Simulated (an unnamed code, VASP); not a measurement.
# Cu3AsS4 (Pmn2_1 (measured, COD) Cu3AsS4, displaced supercell): VASP beside the unnamed code, part 2 of 2

Aim: how closely do two programs agree when they are given the same cell, functional and k mesh? Of the first pair: The structure shown is the start of the unnamed-code relaxation below; VASP solves that cell, so the two are compared at the walk's first step.

VASP 6.6.1 and the unnamed code.

So far. Step 4 (Comparison): The forces differ by 24 meV/Å r.m.s., which is 3.2 % of the r.m.s. force of 0.744 eV/Å (both taken over all components). Step 5 (unnamed code: relaxation, LDA): This is the run of step 2 again, met here at its other cell.

## 6. VASP: single point, LDA, relaxed cell, pair 2

Level of this step: LDA, no spin polarisation; plane waves and PAW (Cu, As, S) (VASP).

The same cell, functional (in two slightly different forms), mesh and smearing now go to VASP, with its own data sets.

Contents of INCAR:

```
SYSTEM = Cu3AsS4
PREC = Accurate
ENCUT = 600
EDIFF = 1E-06
NELM = 120
ISMEAR = -1
SIGMA = 0.025
LREAL = Auto
ALGO = Normal
GGA = PW92
NBANDS = 296
LASPH = .TRUE.
LORBIT = 11
LWAVE = .FALSE.
LCHARG = .FALSE.
ISIF = 2
GGA_COMPAT = .FALSE.
EFERMI = MIDGAP
KPAR = 2
```

Contents of POSCAR:

```
Cu3AsS4
1.0
    7.4280530000      0.0004180000     -0.0000110000
    0.0007270000     12.3140540000     -0.0000830000
   -0.0000190000     -0.0000790000     11.8947350000
Cu As S
24 8 32
Direct
    0.0009600000      0.0494100000      0.2497400000
    0.5010500000      0.4068000000      0.9998400000
    0.7656900000      0.1554600000      0.4993000000
    0.7662200000      0.3325000000      0.2485200000
    0.2360700000      0.3323900000      0.2485600000
    0.2363200000      0.1554900000      0.4993300000
    0.0009500000      0.0494100000      0.7497200000
    0.5011200000      0.4067200000      0.4998700000
    0.7657300000      0.1552800000      0.9992800000
    0.7664100000      0.3326100000      0.7485900000
    0.2360300000      0.3324500000      0.7486500000
    0.2363800000      0.1552800000      0.9993300000
    0.0010200000      0.5924600000      0.2498100000
    0.5013400000      0.9499900000      0.9997400000
    0.7357800000      0.6667800000      0.4984800000
    0.7364600000      0.8440200000      0.2491800000
    0.2658500000      0.8438700000      0.2492300000
    0.2661100000      0.6668500000      0.4985400000
    0.0010000000      0.5925300000      0.7498500000
    0.5011400000      0.9497100000      0.4997100000
    0.7356800000      0.6667400000      0.9986200000
    0.7364300000      0.8438600000      0.7493200000
    0.2659000000      0.8437800000      0.7493200000
    0.2659000000      0.6669800000      0.9986100000
    0.0010500000      0.4263000000      0.9929900000
    0.5010900000      0.1133300000      0.2317600000
    0.0010500000      0.4263600000      0.4929800000
    0.5010400000      0.1132300000      0.7315700000
    0.0013000000      0.8859100000      0.9815800000
    0.5010900000      0.5730100000      0.2430100000
    0.0010600000      0.8860100000      0.4816400000
    0.5010000000      0.5729400000      0.7430300000
    0.0011800000      0.4246100000      0.1829000000
    0.5010200000      0.1119500000      0.4272100000
    0.0010400000      0.0647800000      0.4332400000
    0.5011000000      0.3941100000      0.1843600000
    0.7980900000      0.1632500000      0.1833500000
    0.7590300000      0.3279100000      0.4346100000
    0.2431200000      0.3279700000      0.4346600000
    0.2040500000      0.1631600000      0.1833900000
    0.0012600000      0.4247000000      0.6829200000
    0.5010400000      0.1121100000      0.9269600000
    0.0011200000      0.0646800000      0.9331800000
    0.5011700000      0.3939300000      0.6843800000
    0.7981100000      0.1633000000      0.6833900000
    0.7590900000      0.3278900000      0.9347000000
    0.2430100000      0.3278900000      0.9347700000
    0.2039100000      0.1632300000      0.6834200000
    0.0011900000      0.8872700000      0.1769600000
    0.5009600000      0.5745800000      0.4329100000
    0.0009700000      0.6052900000      0.4343200000
    0.5010600000      0.9346100000      0.1832200000
    0.7430800000      0.6714500000      0.1847000000
    0.7041000000      0.8360100000      0.4332800000
    0.2981100000      0.8360300000      0.4333400000
    0.2590200000      0.6713300000      0.1847300000
    0.0011300000      0.8872400000      0.6771000000
    0.5007600000      0.5746600000      0.9330000000
    0.0008100000      0.6053100000      0.9343800000
    0.5011100000      0.9344600000      0.6831900000
    0.7429700000      0.6713400000      0.6846400000
    0.7041200000      0.8360400000      0.9334000000
    0.2984500000      0.8361100000      0.9333800000
    0.2590400000      0.6712900000      0.6846900000
```

Contents of KPOINTS:

```
Automatic mesh
0
Gamma
2 1 1
0 0 0
```

Potentials, in the order of the species: Cu, As and S (LDA family, release 64).

Command:

```console
$ mpirun -np 8 vasp_std
```

The log of the run:

```text
[banner, memory and clock lines left out]
running    8 mpi-ranks, on    1 nodes
[...]
[... a notice as in an earlier step ...]

 [... a notice as in an earlier step ...]

 LDA part: xc-table for (Slater(with rela. corr.)+PW92), standard interpolation
 POSCAR, INCAR and KPOINTS ok, starting setup
[...]
entering main loop
       N       E                     dE             d eps       ncg     rms          rms(c)
DAV:   1     0.614682000479E+04    0.61468E+04   -0.21461E+05  1184   0.227E+03
DAV:   2     0.125432813174E+04   -0.48925E+04   -0.47065E+04  1184   0.578E+02
DAV:   3    -0.873460253450E+02   -0.13417E+04   -0.12447E+04  1320   0.288E+02
DAV:   4    -0.334670420318E+03   -0.24732E+03   -0.23333E+03  1880   0.128E+02
[...]
DAV:  21    -0.321722634022E+03    0.26966E-05   -0.22882E-05  1312   0.622E-02    0.143E-02
DAV:  22    -0.321722632977E+03    0.10456E-05   -0.10423E-05  1360   0.371E-02    0.437E-03
DAV:  23    -0.321722632996E+03   -0.18925E-07   -0.34917E-06   872   0.262E-02
   1 F= -.32172263E+03 E0= -.32172208E+03  d E =-.109745E-02
```

From OUTCAR (step 6):

```text
  Total        1.1426847      1.0854029      1.5419049     -0.0569581     -0.0071998      0.0037096
  in kB        1.6826980      1.5983458      2.2705829     -0.0838755     -0.0106023      0.0054627
  external PRESSURE =       1.8505422 kB  Pullay stress =       0.0000000 kB

 POSITION                                       TOTAL-FORCE (eV/Angst)
 -----------------------------------------------------------------------------------
      0.00716      0.60842      2.97059        -0.000278     -0.004691      0.017547
      3.72210      5.00949     11.89279        -0.000426      0.010873     -0.010616
      5.68769      1.91462      5.93902         0.011968     -0.000682      0.009293
      5.69176      4.09472      2.95604         0.004788      0.018655      0.011040
      1.75378      4.09315      2.95653        -0.005557      0.020985      0.009979
      1.75550      1.91477      5.93938        -0.010672     -0.000356      0.007997
      0.00708      0.60838      8.91772        -0.000760     -0.004486      0.015271
      3.72263      5.00854      5.94578        -0.001665      0.013157     -0.010489
      5.68798      1.91237     11.88615         0.011178      0.001376      0.007394
      5.69316      4.09604      8.90424         0.002369      0.013109      0.011408
      1.75347      4.09385      8.90496        -0.004068      0.018264      0.010023
      1.75594      1.91215     11.88675        -0.010017      0.002430      0.006764
      0.00800      7.29557      2.97137        -0.001903     -0.009928     -0.009963
      3.72465     11.69836     11.89156        -0.002023      0.004932      0.015670
[...]
-----------------------------------------------------------------------------------
    total drift:                               -0.020685     -0.018103      0.006686

  FREE ENERGIE OF THE ION-ELECTRON SYSTEM (eV)
  ---------------------------------------------------
  free  energy   TOTEN  =      -321.7226329958 eV

  energy  without entropy=     -321.7215355456  energy(sigma->0) =     -321.72208427

[... 1 part as in an earlier step ...]

[... 1 further part left out ...]
```

The run ends at a pressure of 0.19 GPa, with forces up to 0.070 eV/Å.

## 7. Comparison

What differs besides the data sets and the points named for the pairs above, as far as they apply: the data sets hold 768 valence electrons in the unnamed code (on its PAW soft_1 files) and 496 in VASP; the unnamed code takes its cutoff from its data sets, VASP runs at 600 eV. Total energies have different zeros and are not compared.

Compared:

```
              quantity  unnamed  VASP  difference
        pressure (GPa)   -0.03   0.19       -0.22
gap on the k mesh (eV)   0.325  0.319      +0.006
```

The largest component of a force difference here is 43 meV/Å. A gap on the mesh is an upper bound, since the band edges may lie between its points.

## 8. What came out

```json
{"r.m.s. force difference (single point, LDA, start cell, pair 1)": "3.2 % of the r.m.s. force", "r.m.s. force difference (single point, LDA, relaxed cell, pair 2)": "14 meV/Å"}
```

The r.m.s. force difference is 14 meV/Å (single point, LDA, relaxed cell, pair 2), beyond the 12 meV/Å picked in this series as the mark of a large difference. The data sets hold unlike numbers of valence electrons (768 in the unnamed code and 496 in VASP), so part of the differences may come from the potentials. What causes the difference of the single point, LDA, start cell, pair 1 pair stays open here. What causes the difference of the single point, LDA, relaxed cell, pair 2 pair stays open here. How closely two codes agree says nothing of how well the functional describes the real material.

[Lines on the potential files, build, host, timing and source positions are cut from VASP's logs without a mark.]

[Logs are printed without paths, hosts, clocks, repeated set-up lines and the standing remarks that a program may print on its own settings, such as how far it seeks lower states.]

[Hosts, paths, dates, database ids (printed as entryN), source tags and the programs' standing remarks are cut or masked in the printed files.]

[VASP runs that did not converge can be left out without a line of their own.]
